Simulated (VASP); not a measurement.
# AlP (F-43m) in VASP: single point with PBE0

Aim: the single point of AlP with PBE0.

Program: VASP 6.6.1. These are calculated values, not measurements. Logs are shortened: lines on timing, memory, paths and dates and some standing lists are left out, and cuts for length are marked.

### Step 1. The cell of the first run

Symmetry: F-43m, No. 216, cubic system. The conventional cell has a = 5.473 Å, b = 5.473 Å, c = 5.473 Å, α = 90.00°, β = 90.00°, γ = 90.00°. Al (site symmetry -43m) has 4 P at 2.37 Å within 3.1 Å. Within 3.1 Å of P (site symmetry -43m) lie 4 Al at 2.37 Å.

### Step 2. Single point, PBE0

Input file POSCAR:

```
AlP
1.0
    0.0000000000      2.7364837130      2.7364837130
    2.7364837130      0.0000000000      2.7364837130
    2.7364837130      2.7364837130      0.0000000000
Al P
1 1
Direct
    0.0000000000      0.0000000000      0.0000000000
    0.7500000000      0.7500000000      0.7500000000
```

Input file INCAR.step1:

```
ALGO = Normal ; EDIFF = 1E-5
ENCUT = 400 ; GGA = PE
GGA_COMPAT = False ; ISIF = 2
ISMEAR = 0 ; LASPH = True
LCHARG = False ; LREAL = False
LUSENCCL = False ; LWAVE = True
NBANDS = 11 ; NELM = 120
PREC = Accurate ; SIGMA = 0.01
```

Input file INCAR.step2:

```
AEXX = 0.25 ; ALGO = Normal
EDIFF = 1E-6 ; ENCUT = 400
GGA = PE ; GGA_COMPAT = False
ISIF = 2 ; ISMEAR = 0
ISTART = 1 ; LASPH = True
LCHARG = False ; LHFCALC = True
LREAL = False ; LUSENCCL = False
LWAVE = False ; NBANDS = 11
NELM = 120 ; PREC = Accurate
PRECFOCK = Normal ; SIGMA = 0.01
```

Input file KPOINTS:

```
k-points
0
Gamma
  4 4 4
```

Potentials or basis: VASP PAW PBE potentials, release 64 (Al, P).

Run with:

```bash
$ cat potpaw_PBE.64/Al/POTCAR potpaw_PBE.64/P/POTCAR > POTCAR
$ cp INCAR.step1 INCAR
$ mpirun -np 1 vasp_std > vasp.out
$ cp INCAR.step2 INCAR
$ mpirun -np 1 vasp_std > vasp.out
```

OUTCAR:

```text
AEXX = 0.25
   EDIFF = 1E-6
   ENCUT = 400
   GGA = PE
   ISIF = 2
   ISMEAR = 0
   ISTART = 1
   LASPH = True
   LHFCALC = True
   LREAL = False
   NELM = 120
   PREC = Accurate
   PRECFOCK = Normal

 ion  position               nearest neighbor table
   1  0.000  0.000  0.000-   2 2.37   2 2.37   2 2.37   2 2.37
   2  0.750  0.750  0.750-   1 2.37   1 2.37   1 2.37   1 2.37

  LATTYP: Found a face centered cubic cell.
 ALAT       =     5.4729674260

  Lattice vectors:

 A1 = (   0.0000000000,   2.7364837130,   2.7364837130)
 A2 = (   2.7364837130,   0.0000000000,   2.7364837130)
 A3 = (   2.7364837130,   2.7364837130,   0.0000000000)

Analysis of symmetry for initial positions (statically):
=====================================================================
 Subroutine PRICEL returns:
 Original cell was already a primitive cell.

 Routine SETGRP: Setting up the symmetry group for a
 face centered cubic supercell.

 Subroutine GETGRP returns: Found 24 space group operations
 (whereof 24 operations were pure point group operations)
 out of a pool of 48 trial point group operations.

The static configuration has the point symmetry T_d .

Analysis of symmetry for dynamics (positions and initial velocities):
=====================================================================
 Subroutine PRICEL returns:
 Original cell was already a primitive cell.

 Routine SETGRP: Setting up the symmetry group for a
 face centered cubic supercell.

 Subroutine GETGRP returns: Found 24 space group operations
 (whereof 24 operations were pure point group operations)
 out of a pool of 48 trial point group operations.

The dynamic configuration has the point symmetry T_d .

 Subroutine INISYM returns: Found 24 space group operations
 (whereof 24 operations are pure point group operations),
 and found     1 'primitive' translations

----------------------------------------------------------------------------------------

                                     Primitive cell

  volume of cell :      40.9835

  direct lattice vectors                    reciprocal lattice vectors
     0.000000000  2.736483713  2.736483713    -0.182716235  0.182716235  0.182716235
     2.736483713  0.000000000  2.736483713     0.182716235 -0.182716235  0.182716235
     2.736483713  2.736483713  0.000000000     0.182716235  0.182716235 -0.182716235

  length of vectors
     3.869972380  3.869972380  3.869972380     0.316473802  0.316473802  0.316473802

[... 79 lines left out ...]
   EFERMI_NEDOS =   21; number of points for ismear=-14 and -15
   IALGO  =     38    algorithm
   IMIX   =      1    mixing-type and parameters
     AMIX     =   0.40;   BMIX     =  1.00
     AMIX_MAG =   1.60;   BMIX_MAG =  1.00
  volume/ion in A,a.u.               =      20.49       138.29
  Fermi-wavevector in a.u.,A,eV,Ry     =   0.949661  1.794599 12.270497  0.901856
  Thomas-Fermi vector in A             =   2.077965
   LORBIT       =      0    0 simple, 1 ext, 2 COOP (PROOUT), +10 PAW based schemes
   GGA     = PE    functional components
   LHFCALC =     T    Hartree Fock is set to
   PRECFOCK=normal    Normal, Fast or Accurate (Low or Medium for compatibility)
   ENCUT4O =  -1.0   cutoff for four orbital integrals eV
   NKREDX  =     1    reduce k-point grid by
   NKREDY  =     1    reduce k-point grid by
   NKREDZ  =     1    reduce k-point grid by
   AEXX    =    0.2500 exact exchange contribution
   HFSCREEN=    0.0000 screening length (either q_TF or 0.3 A-1)
   HFSCREENC=   0.0000 screening length for correlation (either q_TF or 0.3 A-1)
   ENCUTFOCK=  -1.0 apply spherical cutoff to Coloumb kernel
   IVDW    =     0    specifies the selected vdW correction
   LEPSILON=     F    determine dielectric tensor
   LRPA    =     F    only Hartree local field effects (RPA)
 non-spin polarized calculation
 Gauss-broadening in eV      SIGMA  =   0.01
  energy-cutoff  :      400.00
  volume of cell :       40.98
 maximum number of plane-waves:       754
 NGX is ok and might be reduce to    28
  NGX = 20; NGY = 20; NGZ = 20

 number of electron       8.0000001 magnetization

 Free energy of the ion-electron system (eV)
  ---------------------------------------------------
  ext. energy  EPLUGINS =         0.00000000
  ---------------------------------------------------
  free energy    TOTEN  =       -12.85285258 eV

  energy without entropy =      -12.85285258  energy(sigma->0) =      -12.85285258

 E-fermi :   3.7175     XC(G=0):  -7.2651

 val. band max:        3.6632278301   @ k =   0.0000   0.0000   0.0000
 cond. band min:       6.6903837953   @ k =   0.5000   0.5000   0.0000
 fundamental gap:      3.0271559652
 Fermi energy:         3.7175077773

 k-point     1 :       0.0000    0.0000    0.0000
  band No.  band energies     occupation
      1      -9.1012      2.00000
      2       3.6632      2.00000
      3       3.6632      2.00000
      4       3.6632      2.00000
      5       8.5985      0.00000
      6       9.9086      0.00000
      7       9.9086      0.00000
      8       9.9086      0.00000
      9      14.4510      0.00000
     10      14.4510      0.00000
     11      15.7361      0.00000
[... 85 lines left out ...]
 k-point     8 :      -0.2500    0.5000    0.2500
  band No.  band energies     occupation
      1      -6.4576      2.00000
      2      -1.7794      2.00000
      3       0.2054      2.00000
      4       0.6243      2.00000
      5       9.5795      0.00000
      6      11.4414      0.00000
      7      11.5114      0.00000
      8      11.8520      0.00000
      9      17.0739      0.00000
     10      17.8221      0.00000
     11      19.1002      0.00000

------------------------ aborting loop because EDIFF is reached ----------------------------------------

  FORCE on cell =-STRESS in cart. coord.  units (eV):
  Direction    XX          YY          ZZ          XY          YZ          ZX
  --------------------------------------------------------------------------------------
  -------------------------------------------------------------------------------------
  Total        0.0207584      0.0207584      0.0207584     -0.0000000     -0.0000000      0.0000000
  in kB        0.8115121      0.8115121      0.8115121     -0.0000000     -0.0000000      0.0000000
  external PRESSURE =       0.8115121 kB  Pullay stress =       0.0000000 kB

 VOLUME and BASIS-vectors are now :
 -----------------------------------------------------------------------------
  energy-cutoff  :      400.00
  volume of cell :       40.98
      direct lattice vectors                 reciprocal lattice vectors
     0.000000000  2.736483713  2.736483713    -0.182716235  0.182716235  0.182716235
     2.736483713  0.000000000  2.736483713     0.182716235 -0.182716235  0.182716235
     2.736483713  2.736483713  0.000000000     0.182716235  0.182716235 -0.182716235

 POSITION                                       TOTAL-FORCE (eV/Angst)
 -----------------------------------------------------------------------------------
      0.00000      0.00000      0.00000        -0.000000      0.000000     -0.000000
      4.10473      4.10473      4.10473         0.000000     -0.000000      0.000000
 -----------------------------------------------------------------------------------
    total drift:                               -0.000000     -0.000000     -0.000000

  FREE ENERGIE OF THE ION-ELECTRON SYSTEM (eV)
  ---------------------------------------------------
  free  energy   TOTEN  =       -12.8528525763 eV

  energy  without entropy=      -12.8528525763  energy(sigma->0) =      -12.85285258
```

OUTCAR.step1:

```text
EDIFF = 1E-5
   ENCUT = 400
   GGA = PE
   ISIF = 2
   ISMEAR = 0
[... 315 lines left out ...]
 -----------------------------------------------------------------------------------
      0.00000      0.00000      0.00000        -0.000000     -0.000000     -0.000000
      4.10473      4.10473      4.10473         0.000000      0.000000      0.000000
 -----------------------------------------------------------------------------------
    total drift:                                0.000000      0.000000      0.000000

  FREE ENERGIE OF THE ION-ELECTRON SYSTEM (eV)
  ---------------------------------------------------
  free  energy   TOTEN  =       -10.2778498785 eV

  energy  without entropy=      -10.2778498785  energy(sigma->0) =      -10.27784988
```

OSZICAR.step1:

```text
N       E                     dE             d eps       ncg     rms          rms(c)
DAV:   1     0.826100644111E+01    0.82610E+01   -0.27090E+03   184   0.447E+02
DAV:   2    -0.984063912609E+01   -0.18102E+02   -0.17061E+02   216   0.793E+01
DAV:   3    -0.106449623195E+02   -0.80432E+00   -0.80340E+00   229   0.158E+01
DAV:   4    -0.106523691392E+02   -0.74068E-02   -0.74063E-02   219   0.185E+00
DAV:   5    -0.106525224239E+02   -0.15328E-03   -0.15328E-03   220   0.248E-01    0.453E+00
DAV:   6    -0.103231051474E+02    0.32942E+00   -0.64972E-01   200   0.301E+00    0.290E+00
DAV:   7    -0.102768027061E+02    0.46302E-01   -0.24242E-01   200   0.201E+00    0.148E+00
DAV:   8    -0.102777446336E+02   -0.94193E-03   -0.17268E-02   197   0.637E-01    0.247E-01
DAV:   9    -0.102776513684E+02    0.93265E-04   -0.85037E-04   211   0.158E-01    0.103E-01
DAV:  10    -0.102778460370E+02   -0.19467E-03   -0.28931E-04   194   0.889E-02    0.137E-02
DAV:  11    -0.102778498785E+02   -0.38415E-05   -0.24123E-05   238   0.224E-02
   1 F= -.10277850E+02 E0= -.10277850E+02  d E =-.332625E-44
```

Wall time 1.9 min (1 × NVIDIA H100 80GB with 1 thread of AMD EPYC 7R13 (Zen 3), shared host); peak memory 1.2 GiB.

Results:

| Property | Result |
| --- | --- |
| Free energy | -12.8529 eV |
| Pressure | 0.1 GPa |
| Band gap on the k mesh | 3.03 eV (least direct gap 4.94 eV) |

Caveat: the k points lie up to 0.50 Å⁻¹ apart; the PAW data sets were made with another functional, which shifts forces and pressure a little.
